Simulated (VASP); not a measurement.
# A VASP study of VO2 (PBEsol + U): structure first, properties next, part 7 of 14

What structure does VO2 take at this level, and what are its properties? The start is a cell from a database of measured crystal structures.

VASP 6.6.1, plane waves and PAW; the level of theory is named at each step.

So far, gap on the k-mesh (eV): step 2 (magnetic order: ferromagnetic) 1.48; step 3 (magnetic order: antiferromagnetic within the cell) 1.76; step 6 (magnetic order: antiferromagnetic, q = (1/2, 1/2, 0)) 1.57.

The database entry behind the starting cell differs from later determinations by our own check (a about 0.6 % short), so it need not match the best structure at ambient conditions.

### Step 9. Full relaxation (PBEsol + U)

Level of this step: PBEsol, DFT+U (V d 5 eV), spin-polarised from a ferromagnetic start; plane waves and PAW (V_sv, O) (VASP).

Properties are meant for the cell that this level of theory prefers, so cell and atoms are relaxed first (ISIF = 3) until forces and stress are small; EDIFFG sets the threshold.

INCAR reads:

```
SYSTEM = VO2
PREC = Accurate
ENCUT = 520
EDIFF = 1E-06
NELM = 100
ISMEAR = 0
SIGMA = 0.05
LREAL = .FALSE.
ALGO = Normal
GGA = PS
NBANDS = 36
ISPIN = 2
MAGMOM = 1.07 1.07 -0.05 -0.05 -0.05 -0.05
LDAU = .TRUE.
LDAUTYPE = 2
LDAUL = 2 -1
LDAUU = 5 0
LDAUJ = 0 0
LDAUPRINT = 1
LASPH = .TRUE.
LMAXMIX = 4
LORBIT = 11
LWAVE = .FALSE.
LCHARG = .FALSE.
KPAR = 8
IBRION = 2
NSW = 60
ISIF = 3
EDIFFG = -0.01
```

POSCAR reads:

```
VO2
1.0
    4.5300000000      0.0000000000      0.0000000000
    0.0000000000      4.5300000000      0.0000000000
    0.0000000000      0.0000000000      2.8690000000
V O
2 4
Direct
    0.0000000000      0.0000000000      0.0000000000
    0.5000000000      0.5000000000      0.5000000000
    0.3050000000      0.3050000000      0.0000000000
    0.1950000000      0.8050000000      0.5000000000
    0.6950000000      0.6950000000      0.0000000000
    0.8050000000      0.1950000000      0.5000000000
```

KPOINTS reads:

```
Automatic mesh
0
Gamma
5 5 8
0 0 0
```

PAW data sets: V_sv and O (PBE family, release 64).

The run is started by

```bash
> mpirun -np 8 vasp_std
```

Output:

```text
[... set-up lines as in an earlier step ...]
 entering main loop
       N       E                     dE             d eps       ncg     rms          rms(c)
[... 17 cycles as in an earlier step ...]
   1 F= -.46248039E+02 E0= -.46248039E+02  d E =-.462480E+02  mag=     2.0000
 curvature:   0.00 expect dE= 0.000E+00 dE for cont linesearch  0.000E+00
 trial: gam= 0.00000 g(F)=  0.164E+00 g(S)=  0.660E+00 ort = 0.000E+00 (trialstep = 0.100E+01)
 search vector abs. value=  0.824E+00
 bond charge predicted
       N       E                     dE             d eps       ncg     rms          rms(c)
[... 13 cycles as in an earlier step ...]
   2 F= -.46284175E+02 E0= -.46284175E+02  d E =-.361358E-01  mag=     2.0000
[... from here on, the cycles between the ionic steps are left out ...]
   3 F= -.46441569E+02 E0= -.46441569E+02  d E =-.193530E+00  mag=     2.0000
   4 F= -.46489864E+02 E0= -.46489864E+02  d E =-.482955E-01  mag=     2.0000
   5 F= -.46489901E+02 E0= -.46489901E+02  d E =-.483327E-01  mag=     2.0000
   6 F= -.46491280E+02 E0= -.46491280E+02  d E =-.137820E-02  mag=     2.0000
   7 F= -.46491290E+02 E0= -.46491290E+02  d E =-.138840E-02  mag=     2.0000
   8 F= -.46491303E+02 E0= -.46491303E+02  d E =-.140139E-02  mag=     2.0000
   9 F= -.46491476E+02 E0= -.46491476E+02  d E =-.172835E-03  mag=     2.0000
 trial-energy change:   -0.000173  1 .order   -0.000207   -0.000703    0.000289
 step:   0.6202(harm=  0.6630)  dis= 0.00122  next Energy=   -46.491526 (dE=-0.223E-03)
 bond charge predicted
       N       E                     dE             d eps       ncg     rms          rms(c)
DAV:   1    -0.464918390904E+02   -0.36315E-03   -0.24771E-02  4320   0.121E+00    0.199E-01
DAV:   2    -0.464916118612E+02    0.22723E-03   -0.12227E-03  4424   0.371E-01    0.792E-02
DAV:   3    -0.464915568227E+02    0.55038E-04   -0.22210E-04  4876   0.136E-01    0.509E-02
DAV:   4    -0.464915392244E+02    0.17598E-04   -0.65915E-05  4380   0.855E-02    0.155E-02
DAV:   5    -0.464915379539E+02    0.12705E-05   -0.45380E-06  3984   0.165E-02    0.787E-03
DAV:   6    -0.464915375178E+02    0.43614E-06   -0.53362E-07  2176   0.762E-03
  10 F= -.46491538E+02 E0= -.46491538E+02  d E =-.234695E-03  mag=     2.0000
 curvature:  -0.45 expect dE=-0.137E-04 dE for cont linesearch -0.323E-06
 trial: gam= 0.05761 g(F)=  0.668E-05 g(S)=  0.238E-04 ort =-0.274E-04 (trialstep = 0.873E+00)
 search vector abs. value=  0.308E-04
 reached required accuracy - stopping structural energy minimisation
```

Wall time 2.4 min (8 MPI ranks of AMD EPYC 7R43, shared host); peak memory 2 GiB.

From OUTCAR (step 9):

```text
   NELECT =      50.0000    total number of electrons

atom =   1  type =  1  l = 2

 onsite density matrix

spin component  1

  0.5453  0.0000  0.2541  0.0000  0.0000
  0.0000  0.2129  0.0000 -0.0799  0.0000
  0.2541  0.0000  0.7729  0.0000  0.0000
  0.0000 -0.0799  0.0000  0.2129  0.0000
  0.0000  0.0000  0.0000  0.0000  0.1569

spin component  2

  0.2274  0.0000 -0.1169  0.0000  0.0000
  0.0000  0.1827  0.0000 -0.0806  0.0000
 -0.1169  0.0000  0.1300  0.0000  0.0000
  0.0000 -0.0806  0.0000  0.1827  0.0000
  0.0000  0.0000  0.0000  0.0000  0.1144

 occupancies and eigenvectors

  o =  0.0520  v =  0.0000  0.0000  0.0000  0.0000  0.0000 -0.5548  0.0000 -0.8320  0.0000  0.0000      0.0000  0.0000  0.0000  0.0000  0.0000  0.0000  0.0000  0.0000  0.0000  0.0000
  o =  0.1021  v =  0.0000  0.0000  0.0000  0.0000  0.0000  0.0000  0.7071  0.0000  0.7071  0.0000      0.0000  0.0000  0.0000  0.0000  0.0000  0.0000  0.0000  0.0000  0.0000  0.0000
  o =  0.1144  v =  0.0000  0.0000  0.0000  0.0000  0.0000  0.0000 -0.0000  0.0000 -0.0000  1.0000      0.0000  0.0000  0.0000  0.0000  0.0000  0.0000  0.0000  0.0000  0.0000  0.0000
  o =  0.1330  v =  0.0000  0.7071 -0.0000  0.7071  0.0000  0.0000  0.0000  0.0000  0.0000  0.0000      0.0000  0.0000  0.0000  0.0000  0.0000  0.0000  0.0000  0.0000  0.0000  0.0000
  o =  0.1569  v =  0.0000 -0.0000 -0.0000 -0.0000  1.0000  0.0000  0.0000  0.0000  0.0000  0.0000      0.0000  0.0000  0.0000  0.0000  0.0000  0.0000  0.0000  0.0000  0.0000  0.0000
  o =  0.2633  v =  0.0000  0.0000  0.0000  0.0000  0.0000 -0.0000 -0.7071 -0.0000  0.7071 -0.0000      0.0000  0.0000  0.0000  0.0000  0.0000  0.0000  0.0000  0.0000  0.0000  0.0000
  o =  0.2928  v = -0.0000  0.7071  0.0000 -0.7071 -0.0000  0.0000  0.0000  0.0000  0.0000  0.0000      0.0000  0.0000  0.0000  0.0000  0.0000  0.0000  0.0000  0.0000  0.0000  0.0000
  o =  0.3053  v =  0.0000  0.0000  0.0000  0.0000  0.0000 -0.8320  0.0000  0.5548 -0.0000  0.0000      0.0000  0.0000  0.0000  0.0000  0.0000  0.0000  0.0000  0.0000  0.0000  0.0000
  o =  0.3807  v = -0.8393 -0.0000  0.5437  0.0000  0.0000  0.0000  0.0000  0.0000  0.0000  0.0000      0.0000  0.0000  0.0000  0.0000  0.0000  0.0000  0.0000  0.0000  0.0000  0.0000
  o =  0.9376  v = -0.5437  0.0000 -0.8393 -0.0000 -0.0000  0.0000  0.0000  0.0000  0.0000  0.0000      0.0000  0.0000  0.0000  0.0000  0.0000  0.0000  0.0000  0.0000  0.0000  0.0000

atom =   2  type =  1  l = 2

 onsite density matrix

spin component  1

  0.5453  0.0000 -0.2541  0.0000  0.0000
  0.0000  0.2129  0.0000  0.0799  0.0000
 -0.2541  0.0000  0.7729  0.0000 -0.0000
  0.0000  0.0799  0.0000  0.2129  0.0000
  0.0000  0.0000 -0.0000  0.0000  0.1569

spin component  2

  0.2274  0.0000  0.1169  0.0000 -0.0000
  0.0000  0.1827  0.0000  0.0806  0.0000
  0.1169  0.0000  0.1300  0.0000 -0.0000
  0.0000  0.0806  0.0000  0.1827  0.0000
 -0.0000  0.0000 -0.0000  0.0000  0.1144

 occupancies and eigenvectors

  o =  0.0520  v =  0.0000  0.0000  0.0000  0.0000  0.0000 -0.5548  0.0000  0.8320  0.0000  0.0000      0.0000  0.0000  0.0000  0.0000  0.0000  0.0000  0.0000  0.0000  0.0000  0.0000
  o =  0.1021  v =  0.0000  0.0000  0.0000  0.0000  0.0000  0.0000 -0.7071  0.0000  0.7071 -0.0000      0.0000  0.0000  0.0000  0.0000  0.0000  0.0000  0.0000  0.0000  0.0000  0.0000
  o =  0.1144  v =  0.0000  0.0000  0.0000  0.0000  0.0000 -0.0000 -0.0000  0.0000  0.0000 -1.0000      0.0000  0.0000  0.0000  0.0000  0.0000  0.0000  0.0000  0.0000  0.0000  0.0000
  o =  0.1330  v =  0.0000 -0.7071  0.0000  0.7071 -0.0000  0.0000  0.0000  0.0000  0.0000  0.0000      0.0000  0.0000  0.0000  0.0000  0.0000  0.0000  0.0000  0.0000  0.0000  0.0000
  o =  0.1569  v =  0.0000 -0.0000  0.0000  0.0000  1.0000  0.0000  0.0000  0.0000  0.0000  0.0000      0.0000  0.0000  0.0000  0.0000  0.0000  0.0000  0.0000  0.0000  0.0000  0.0000
  o =  0.2633  v =  0.0000  0.0000  0.0000  0.0000  0.0000  0.0000  0.7071  0.0000  0.7071  0.0000      0.0000  0.0000  0.0000  0.0000  0.0000  0.0000  0.0000  0.0000  0.0000  0.0000
  o =  0.2928  v =  0.0000 -0.7071  0.0000 -0.7071 -0.0000  0.0000  0.0000  0.0000  0.0000  0.0000      0.0000  0.0000  0.0000  0.0000  0.0000  0.0000  0.0000  0.0000  0.0000  0.0000
  o =  0.3053  v =  0.0000  0.0000  0.0000  0.0000  0.0000 -0.8320  0.0000 -0.5548  0.0000  0.0000      0.0000  0.0000  0.0000  0.0000  0.0000  0.0000  0.0000  0.0000  0.0000  0.0000
  o =  0.3807  v = -0.8393  0.0000 -0.5437  0.0000  0.0000  0.0000  0.0000  0.0000  0.0000  0.0000      0.0000  0.0000  0.0000  0.0000  0.0000  0.0000  0.0000  0.0000  0.0000  0.0000
  o =  0.9376  v = -0.5437  0.0000  0.8393  0.0000 -0.0000  0.0000  0.0000  0.0000  0.0000  0.0000      0.0000  0.0000  0.0000  0.0000  0.0000  0.0000  0.0000  0.0000  0.0000  0.0000

 E-fermi :   5.4361

 spin component 1
 k-point     1 :       0.0000    0.0000    0.0000
  band No.  band energies     occupation
    ...
     22       3.3940      1.00000
     23       4.0716      1.00000
     24       4.4959      1.00000
     25       4.4959      1.00000
     26       5.0612      1.00000
     27       6.5230      0.00000
     28       6.6378      0.00000
     29       6.6378      0.00000
     30       7.4056      0.00000
     31       8.7031      0.00000
    ...

 k-point     2 :       0.2000    0.0000    0.0000
  band No.  band energies     occupation
    ...
     22       3.5226      1.00000
     23       3.7344      1.00000
     24       3.9620      1.00000
     25       4.3144      1.00000
     26       4.8833      1.00000
     27       6.8164      0.00000
     28       6.8177      0.00000
     29       6.9268      0.00000
     30       7.9029      0.00000
     31       8.5107      0.00000
    ...

  Total        0.0366159      0.0366159     -0.0167505     -0.0000000      0.0000000      0.0000000
  in kB        0.9699399      0.9699399     -0.4437148     -0.0000000      0.0000000      0.0000000
  external PRESSURE =       0.4987217 kB  Pullay stress =       0.0000000 kB

 POSITION                                       TOTAL-FORCE (eV/Angst)
 -----------------------------------------------------------------------------------
      0.00000      0.00000      0.00000         0.000000      0.000000      0.000000
      2.23843      2.23843      1.50889         0.000000      0.000000      0.000000
      1.34459      1.34459      0.00000         0.004159      0.004159      0.000000
      0.89385      3.58302      1.50889        -0.004159      0.004159      0.000000
      3.13228      3.13228      0.00000        -0.004159     -0.004159     -0.000000
      3.58302      0.89385      1.50889         0.004159     -0.004159     -0.000000
 -----------------------------------------------------------------------------------
    total drift:                               -0.000000      0.000000     -0.000000

  FREE ENERGIE OF THE ION-ELECTRON SYSTEM (eV)
  ---------------------------------------------------
  free  energy   TOTEN  =       -46.4915375178 eV

  energy  without entropy=      -46.4915375178  energy(sigma->0) =      -46.49153752

 reached required accuracy - stopping structural energy minimisation

 magnetization (x)
# of ion       s       p       d       tot
------------------------------------------
    1        0.014   0.013   1.061   1.089
    2        0.014   0.013   1.061   1.089
    3       -0.002  -0.053   0.000  -0.056
    4       -0.002  -0.053   0.000  -0.056
    5       -0.002  -0.053   0.000  -0.056
    6       -0.002  -0.053   0.000  -0.056
--------------------------------------------------
tot          0.019  -0.187   2.122   1.954

[... 8 parts as in an earlier step ...]

[... 14 further parts left out ...]
```

The magnetic order is the lowest of the few collinear ones that converged above; longer or canted patterns were not tried. The run keeps the 16 symmetry operations of its start, so it cannot find a distortion of lower symmetry.

The steps of the relaxation:

| step | energy less that of the first step (eV) | largest force (eV/Å) | pressure (GPa) | volume (Å³) |
| --- | --- | --- | --- | --- |
| 1 | 0.0000 | 0.9224 | 10.85 | 58.87 |
| 2 | -0.0361 | 0.2454 | -14.55 | 64.66 |
| 3 | -0.1935 | 0.1552 | -3.91 | 61.75 |
| 4 | -0.2418 | 0.0711 | 0.30 | 60.44 |
| 5 | -0.2419 | 0.0785 | 0.42 | 60.40 |
| 6 | -0.2432 | 0.0415 | -0.18 | 60.56 |
| 7 | -0.2433 | 0.0323 | -0.42 | 60.60 |
| 8 | -0.2433 | 0.0359 | -0.39 | 60.58 |
| 9 | -0.2434 | 0.0102 | 0.15 | 60.43 |
| 10 | -0.2435 | 0.0059 | 0.05 | 60.48 |

| conventional cell, symmetrised | before | after | change |
| --- | --- | --- | --- |
| a (Å) | 4.530 | 4.477 | -1.2 % |
| b (Å) | 4.530 | 4.477 | -1.2 % |
| c (Å) | 2.869 | 3.018 | +5.2 % |
| volume (Å³/atom) | 9.81 | 10.08 | +2.7 % |

The atoms that moved most (Å, as changes of fractional coordinates times the final cell):

| atom | dx | dy | dz | length |
| --- | --- | --- | --- | --- |
| O5 | 0.021 | 0.021 | 0.000 | 0.029 |
| O4 | 0.021 | -0.021 | 0.000 | 0.029 |
| O6 | -0.021 | 0.021 | 0.000 | 0.029 |
| O3 | -0.021 | -0.021 | 0.000 | 0.029 |

The relaxed structure:

```cif
data_structure
_symmetry_space_group_name_H-M 'P 1'
_symmetry_Int_Tables_number 1
_cell_length_a 4.4769
_cell_length_b 4.4769
_cell_length_c 3.0178
_cell_angle_alpha 90.000
_cell_angle_beta 90.000
_cell_angle_gamma 90.000
_cell_volume 60.48
loop_
_atom_site_label
_atom_site_type_symbol
_atom_site_fract_x
_atom_site_fract_y
_atom_site_fract_z
_atom_site_occupancy
V1 V 0.00000 0.00000 0.00000 1
V2 V 0.50000 0.50000 0.50000 1
O3 O 0.30034 0.30034 0.00000 1
O4 O 0.19966 0.80034 0.50000 1
O5 O 0.69966 0.69966 0.00000 1
O6 O 0.80034 0.19966 0.50000 1
```

Numbers from this step:

```
electrons                       : 50
bands                           : 36
irreducible k points            : 30
symmetry operations             : 16
free energy (TOTEN)             : -46.49 eV
Fermi energy                    : 5.436 eV
pressure                        : 0.04987 GPa
valence top at k                : 0, 0, 0
conduction bottom at k          : 0.4, 0, 0.375
least direct gap at k           : 0, 0, 0
SCF cycles over all ionic steps : 86
gap on the k-mesh               : 1.290 eV
least direct gap on the k-mesh  : 1.462 eV
```

Spin moment in the PAW sphere by atom:

| atom | spin moment in the PAW sphere (μB) |
| --- | --- |
| V1 | 1.09 |
| V2 | 1.09 |
| O3 | -0.06 |
| O4 | -0.06 |
| O5 | -0.06 |
| O6 | -0.06 |

It ends with a largest force of 0.006 eV/Å and a pressure of 0.05 GPa.

(Continued in part 8 of 14.)

[Lines on the potential files, build, host, timing and source positions are cut from VASP's logs without a mark.]

[Logs are printed without paths, hosts, clocks, repeated set-up lines and the standing remarks that a program may print on its own settings, such as how far it seeks lower states.]

[Hosts, paths, dates, database ids (printed as entryN), source tags and the programs' standing remarks are cut or masked in the printed files.]

[A measured line is paired with the nearest computed mode of its activity, which favours agreement.]

[In band tables of VASP the shares of atoms and orbitals are scaled to a sum of 1 inside the atoms' spheres.]
